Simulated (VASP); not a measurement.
# HfFe3Si2: a set of VASP runs, part 4 of 5

Aim: see what HfFe3Si2 gives as the level of theory, the job and the settings change. The cell is invented: it takes the structure of a Materials Project entry for FeGe (space group 191 there), with some of its atoms replaced by other elements, volume scaled by an estimate. It may not be a known or stable phase. Left out of this account: 3 further runs (ase eos and density of states: it ended without a result to show; orbitals: starting orbitals for a run that is left out).

VASP 6.6.1, plane waves and PAW; the level of theory is named at each step.

So far, pressure (GPa): step 2 (relaxation of the start cell) 0.0205; step 3 (second relaxation) -0.0480; step 4 (reference run) -0.0553.

## Step 5: Density, ELF and potential (BLYP)

This step: BLYP, spin-polarised from a ferromagnetic start; plane waves and PAW (Hf_sv_GW, Fe_sv_GW, Si_GW); invented cell (VASP 6.6.1).

A single point writes out density, ELF and potential. BLYP comes from molecular chemistry and underbinds dense solids.

INCAR

```
SYSTEM = HfFe3Si2
PREC = Accurate
ENCUT = 510
EDIFF = 1E-06
NELM = 100
ISMEAR = 1
SIGMA = 0.1
LREAL = .FALSE.
ALGO = Normal
GGA = B5
ALDAX = 1
AGGAX = 1
AGGAC = 1
ALDAC = 0
ISPIN = 2
MAGMOM = 0 3 3 3 0 0
LMAXMIX = 4
LORBIT = 11
LWAVE = .FALSE.
LCHARG = .TRUE.
ISIF = 2
LELF = .TRUE.
LVHAR = .TRUE.
```

POSCAR

```
HfFe3Si2
1.0
    5.1284355488      0.0000000472      0.0000000000
   -2.5642171927      4.4413553171      0.0000000000
    0.0000000000      0.0000000000      3.6629653432
Hf Fe Si
1 3 2
Direct
    0.0000000000      0.0000000000      0.0000000000
    0.5000000000      0.0000000000      0.0000000000
    0.5000000000      0.5000000000      0.0000000000
    0.0000000000      0.5000000000      0.0000000000
    0.3333333300      0.6666666700      0.5000000000
    0.6666666700      0.3333333300      0.5000000000
```

KPOINTS

```
Automatic mesh
0
Gamma
6 6 7
0 0 0
```

Potentials, in the order of the species: Hf_sv_GW, Fe_sv_GW and Si_GW (PBE family, release 64).

The run is started by

```console
$ mpirun -np 2 vasp_std
```

The program printed:

```text
[banner, memory and clock lines left out]
running    2 mpi-ranks, on    1 nodes
 distrk:  each k-point on    2 cores,    1 groups
 distr:  one band on    1 cores,    2 groups

 POSCAR found type information on POSCAR HfFeSi
 POSCAR found :  3 types and       6 ions
|                                                                             |
|               ----> ADVICE to this user running VASP <----                  |
|                                                                             |
|     You enforced a specific xc type in the INCAR file but a different       |
|     [... a line on the potential file left out ...]
|     I HOPE YOU KNOW WHAT YOU ARE DOING!                                     |
|                                                                             |

 LDA part: xc-table for (Slater(with rela. corr.)+VWN5), standard interpolation
 POSCAR, INCAR and KPOINTS ok, starting setup
 FFT: planning ... GRIDC
 FFT: planning ... GRID_SOFT
 FFT: planning ... GRID
 WAVECAR not read
 entering main loop
       N       E                     dE             d eps       ncg     rms          rms(c)
DAV:   1     0.171755077241E+04    0.17176E+04   -0.30186E+04  7146   0.304E+03
DAV:   2     0.240508541439E+03   -0.14770E+04   -0.14267E+04  7468   0.116E+03
DAV:   3    -0.232177128604E+02   -0.26373E+03   -0.24485E+03  9992   0.664E+02
DAV:   4    -0.527878282743E+02   -0.29570E+02   -0.27277E+02 10276   0.258E+02
DAV:   5    -0.565781834399E+02   -0.37904E+01   -0.36290E+01 10296   0.557E+01    0.194E+02
DAV:   6    -0.809774816758E+02   -0.24399E+02   -0.23550E+02  8960   0.458E+02    0.558E+01
DAV:   7    -0.860421684530E+02   -0.50647E+01   -0.50666E+02  8648   0.685E+02    0.114E+02
DAV:   8    -0.488146030379E+02    0.37228E+02   -0.86989E+01  9216   0.253E+02    0.543E+01
DAV:   9    -0.475616378898E+02    0.12530E+01   -0.96674E+00 10304   0.479E+01    0.251E+01
DAV:  10    -0.472043351911E+02    0.35730E+00   -0.76918E-01 10304   0.805E+00    0.295E+01
DAV:  11    -0.473135543393E+02   -0.10922E+00   -0.81574E-02 10272   0.345E+00    0.367E+01
DAV:  12    -0.468762838768E+02    0.43727E+00   -0.69578E-01  9096   0.152E+01    0.341E+01
DAV:  13    -0.468664134924E+02    0.98704E-02   -0.74242E-02 10280   0.374E+00    0.400E+01
DAV:  14    -0.469323216057E+02   -0.65908E-01   -0.36538E-02  9360   0.192E+00    0.352E+01
DAV:  15    -0.468414054219E+02    0.90916E-01   -0.74703E-02  9176   0.272E+00    0.243E+01
DAV:  16    -0.468315849793E+02    0.98204E-02   -0.16108E-02 10200   0.174E+00    0.203E+01
DAV:  17    -0.468287707975E+02    0.28142E-02   -0.28270E-03  9616   0.785E-01    0.161E+01
DAV:  18    -0.468263295341E+02    0.24413E-02   -0.58251E-03  8984   0.137E+00    0.966E+00
DAV:  19    -0.468252143445E+02    0.11152E-02   -0.64654E-03  9432   0.132E+00    0.350E+00
DAV:  20    -0.468247970097E+02    0.41733E-03   -0.13760E-03 10288   0.467E-01    0.168E+00
DAV:  21    -0.468248130642E+02   -0.16055E-04   -0.13983E-04 10032   0.178E-01    0.133E+00
DAV:  22    -0.468248041193E+02    0.89449E-05   -0.64346E-05  9616   0.111E-01    0.521E-01
DAV:  23    -0.468248043059E+02   -0.18662E-06   -0.12582E-05  8144   0.607E-02    0.175E-01
DAV:  24    -0.468248050730E+02   -0.76713E-06   -0.18171E-06  5264   0.244E-02
   1 F= -.46824805E+02 E0= -.46824118E+02  d E =-.205983E-02  mag=    -1.6853
```

Wall time 3.3 min (2 MPI ranks of AMD EPYC 9R14 (Zen 4), shared host); peak memory 0.5 GiB; 6.6 min of CPU time.

From OUTCAR (step 5):

```text
   k-points           NKPTS =     28   k-points in BZ     NKDIM =     28   number of bands    NBANDS=     46

   ENCUT  =  510.0 eV  37.48 Ry    6.12 a.u.   9.44  9.44  6.74*2*pi/ulx,y,z

   NELECT =      68.0000    total number of electrons

 E-fermi :   9.6399

 spin component 1
 k-point     1 :       0.0000    0.0000    0.0000
  band No.  band energies     occupation
    ...
     29       8.6881      1.00000
     30       8.6881      1.00000
     31       8.8994      1.00000
     32       9.1066      1.00000
     33       9.1066      1.00000
     34       9.7027      0.06793
     35       9.7027      0.06792
     36      10.0181     -0.00000
     37      10.9960     -0.00000
     38      12.0308      0.00000
    ...

 k-point     2 :       0.1667   -0.0000    0.0000
  band No.  band energies     occupation
    ...
     30       8.7471      1.00000
     31       8.9714      1.00000
     32       9.2571      1.00000
     33       9.5977      0.82405
     34       9.6257      0.61847
     35       9.9502     -0.00005
     36      10.1291     -0.00000
     37      11.0520     -0.00000
     38      11.9600      0.00000
     39      12.0140      0.00000
    ...

  Total        3.0061630      3.0061628      1.6933069      0.0000004     -0.0000000      0.0000000
  in kB       57.7284465     57.7284433     32.5171918      0.0000081     -0.0000000      0.0000000
  external PRESSURE =      49.3246939 kB  Pullay stress =       0.0000000 kB

 POSITION                                       TOTAL-FORCE (eV/Angst)
 -----------------------------------------------------------------------------------
      0.00000      0.00000      0.00000         0.000000      0.000000      0.000000
      2.56422      0.00000      0.00000         0.000000      0.000000      0.000000
      1.28211      2.22068      0.00000         0.000000      0.000000      0.000000
     -1.28211      2.22068      0.00000         0.000000      0.000000      0.000000
      0.00000      2.96090      1.83148        -0.000000      0.000000      0.000000
      2.56422      1.48045      1.83148        -0.000000     -0.000000      0.000000
 -----------------------------------------------------------------------------------
    total drift:                               -0.000000      0.000000     -0.000000

  FREE ENERGIE OF THE ION-ELECTRON SYSTEM (eV)
  ---------------------------------------------------
  free  energy   TOTEN  =       -46.8248050730 eV

  energy  without entropy=      -46.8227452443  energy(sigma->0) =      -46.82411846

 magnetization (x)
# of ion       s       p       d       f       tot
--------------------------------------------------
    1        0.069   0.002   0.181  -0.002   0.251
    2       -0.001   0.000  -0.677   0.000  -0.678
    3       -0.001   0.000  -0.677   0.000  -0.678
    4       -0.001   0.000  -0.677   0.000  -0.678
    5        0.006   0.017   0.001   0.000   0.025
    6        0.006   0.017   0.001   0.000   0.025
--------------------------------------------------
tot          0.079   0.036  -1.848  -0.001  -1.734

[... 3 parts as in an earlier step ...]

[... 17 further parts left out ...]
```

The PAW data sets were made with PBE, which is usual practice but a small mismatch for other functionals. At this level the cell is under a pressure of 4.9 GPa, so at these settings it is away from equilibrium.

Numbers from this step:

- electronic steps: 24
- electrons: 68
- bands: 46
- free energy (TOTEN): -46.82 eV
- energy at zero smearing: -46.82 eV
- Fermi energy: 9.640 eV
- pressure: 4.932 GPa
- moment of the cell, from the last line of the log: -1.685 μB

Spin moment in the PAW sphere by atom:

| atom | spin moment in the PAW sphere (μB) |
| --- | --- |
| Hf1 | 0.251 |
| Fe2 | -0.678 |
| Fe3 | -0.678 |
| Fe4 | -0.678 |
| Si5 | 0.025 |
| Si6 | 0.025 |

Spin density in the ab plane at fractional z = 0.000, with atoms of Hf and Fe within 0.2 Å of it.

Ten even steps from '0' (-1.1 e/Å³) to '9' (0.0 e/Å³), each cell a mean:
```
99999834899999
99999879999999
99999999999999
99999999999999
88999998899999
24899952599997
07999820699972
79999866899976
99999999999999
99999999999999
99999999899999
99999995699999
99999840599999
```
Columns run along a (5.1 Å), rows up along b (5.1 Å). Atoms in or near the plane, at fractional coordinates: Hf at (0.00, 0.00), Fe at (0.50, 0.00), Fe at (0.50, 0.50), Fe at (0.00, 0.50).

ELF of up spins in the ab plane at fractional z = 0.000, with atoms of Hf and Fe within 0.2 Å of it. It is the smooth field of the valence electrons, not physical close to the nuclei.

Values, 13 rows by 14 columns, each cell a mean:
```
0.82 0.75 0.36 0.28 0.29 0.52 0.64 0.62 0.44 0.29 0.27 0.45 0.82 0.82
0.68 0.35 0.30 0.33 0.22 0.34 0.44 0.30 0.26 0.35 0.27 0.45 0.77 0.81
0.26 0.30 0.37 0.34 0.22 0.15 0.17 0.27 0.36 0.36 0.27 0.27 0.37 0.35
0.29 0.25 0.21 0.26 0.31 0.30 0.28 0.23 0.23 0.28 0.30 0.29 0.28 0.29
0.46 0.45 0.24 0.18 0.31 0.24 0.19 0.39 0.48 0.35 0.28 0.38 0.33 0.30
0.63 0.62 0.30 0.21 0.25 0.21 0.54 0.62 0.63 0.34 0.26 0.30 0.26 0.56
0.58 0.53 0.23 0.29 0.22 0.43 0.62 0.58 0.52 0.21 0.27 0.20 0.43 0.62
0.55 0.30 0.31 0.33 0.26 0.51 0.63 0.50 0.22 0.24 0.26 0.18 0.45 0.62
0.30 0.32 0.36 0.33 0.29 0.31 0.27 0.19 0.25 0.33 0.27 0.18 0.24 0.33
0.26 0.25 0.25 0.26 0.31 0.31 0.30 0.28 0.23 0.23 0.30 0.31 0.30 0.29
0.53 0.65 0.50 0.27 0.31 0.38 0.25 0.20 0.23 0.18 0.25 0.38 0.31 0.29
0.84 0.85 0.71 0.32 0.30 0.28 0.38 0.59 0.58 0.34 0.28 0.30 0.36 0.74
0.77 0.83 0.62 0.27 0.29 0.42 0.63 0.56 0.62 0.37 0.28 0.30 0.71 0.82
```
Columns run along a (5.1 Å), rows up along b (5.1 Å). Atoms in or near the plane, at fractional coordinates: Hf at (0.00, 0.00), Fe at (0.50, 0.00), Fe at (0.50, 0.50), Fe at (0.00, 0.50).

Valence density in the ab plane at fractional z = 0.000, with atoms of Hf and Fe within 0.2 Å of it. It is the smooth field of the valence electrons, not physical close to the nuclei.

Ten even steps from '0' (0 e/Å³) to '9' (24 e/Å³), each cell a mean:
```
10000276100012
00000110000001
00000000000000
00000000000000
11000001100000
75000037500003
93000189300018
20000242000014
00000000000000
00000000000000
00000000000000
11000014300000
21000169500001
```
Columns run along a (5.1 Å), rows up along b (5.1 Å). Atoms in or near the plane, at fractional coordinates: Hf at (0.00, 0.00), Fe at (0.50, 0.00), Fe at (0.50, 0.50), Fe at (0.00, 0.50).

In this run the pressure is 4.93 GPa, with stress components up to 5.77 GPa and forces up to 0.000 eV/Å, so either the cell is not fully relaxed at these settings or the loop stopped before the stress settled.

## Step 6: Optical spectrum (M06-L + D2, cell compressed), changed input

This step: M06-L with D2, spin-polarised from a ferromagnetic start; plane waves and PAW (Hf_pv, Fe, Si); invented cell (VASP 6.6.1).

LOPTICS sums transitions from filled to empty bands. NBANDS is raised for it. A dispersion term adds the long-range attraction that semilocal functionals lack. D2 adds a pairwise C6 term with fixed coefficients. Some settings are moved from the usual, to see what they do.

INCAR

```
SYSTEM = HfFe3Si2
PREC = Accurate
ENCUT = 450
EDIFF = 1E-06
NELM = 100
ISMEAR = 2
SIGMA = 0.2
LREAL = Auto
ALGO = Normal
METAGGA = M06L
IVDW = 10
LASPH = .TRUE.
ISPIN = 2
MAGMOM = 0 3 3 3 0 0
LMAXMIX = 4
LORBIT = 11
LWAVE = .FALSE.
LCHARG = .FALSE.
KPAR = 2
LOPTICS = .TRUE.
NEDOS = 1500
CSHIFT = 0.1
NBANDS = 69
```

POSCAR, as its differences from that of step 5:

```diff
@@ -2,5 +2,5 @@
 1.0
-    5.1284355488      0.0000000472      0.0000000000
-   -2.5642171927      4.4413553171      0.0000000000
-    0.0000000000      0.0000000000      3.6629653432
+    5.0591238692      0.0000000466      0.0000000000
+   -2.5295613607      4.3813296438      0.0000000000
+    0.0000000000      0.0000000000      3.6134597429
 Hf Fe Si
```

KPOINTS

```
Automatic mesh
0
Gamma
3 3 4
0 0 0
```

Potentials, in the order of the species: Hf_pv, Fe and Si (PBE family, release 64).

The run is started by

```console
$ mpirun -np 2 vasp_std
```

The program printed:

```text
[banner, memory and clock lines left out]
running    2 mpi-ranks, on    1 nodes
[...]
|                                                                             |
|               ----> ADVICE to this user running VASP <----                  |
|                                                                             |
|     You have a (more or less) 'small supercell' and for smaller cells       |
|     it is recommended to use the reciprocal-space projection scheme!        |
|     The real-space optimization is not efficient for small cells and it     |
|     is also less accurate ...                                               |
|     Therefore, set LREAL=.FALSE. in the INCAR file.                         |
|                                                                             |

|                                                                             |
|               ----> ADVICE to this user running VASP <----                  |
|                                                                             |
|     You enforced a specific xc type in the INCAR file but a different       |
|     [... a line on the potential file left out ...]
|     I HOPE YOU KNOW WHAT YOU ARE DOING!                                     |
|                                                                             |

|                                                                             |
|     EEEEEEE  RRRRRR   RRRRRR   OOOOOOO  RRRRRR      ###     ###     ###     |
|     E        R     R  R     R  O     O  R     R     ###     ###     ###     |
|     E        R     R  R     R  O     O  R     R     ###     ###     ###     |
|     EEEEE    RRRRRR   RRRRRR   O     O  RRRRRR       #       #       #      |
|     E        R   R    R   R    O     O  R   R                               |
|     E        R    R   R    R   O     O  R    R      ###     ###     ###     |
|     EEEEEEE  R     R  R     R  OOOOOOO  R     R     ###     ###     ###     |
|                                                                             |
|     vdw_forces_G: ERROR unsupported xc-functional:                          |
|      please define parameter VDW_S6 for this functional                     |
|                                                                             |
|       ---->  I REFUSE TO CONTINUE WITH THIS SICK JOB ... BYE!!! <----       |
|                                                                             |

1
1
```

Run time: 2.8 s. Hardware: 2 MPI ranks.

The run ended with an error.

VASP's message: “vdw_forces_G: ERROR unsupported xc-functional: please define parameter VDW_S6 for this functional”. No number of this run is used.

Settings moved from the usual: LREAL = Auto, k-mesh = 3×3×4 and ENCUT = 450.

(Part 4 of 5 ends here.)

[Lines on the potential files, build, host, timing and source positions are cut from VASP's logs without a mark.]

[Logs are printed without paths, hosts, clocks, repeated set-up lines and the standing remarks that a program may print on its own settings, such as how far it seeks lower states.]

[Hosts, paths, dates, database ids (printed as entryN), source tags and the programs' standing remarks are cut or masked in the printed files.]

[A measured line is paired with the nearest computed mode of its activity, which favours agreement.]

[In band tables of VASP the shares of atoms and orbitals are scaled to a sum of 1 inside the atoms' spheres.]
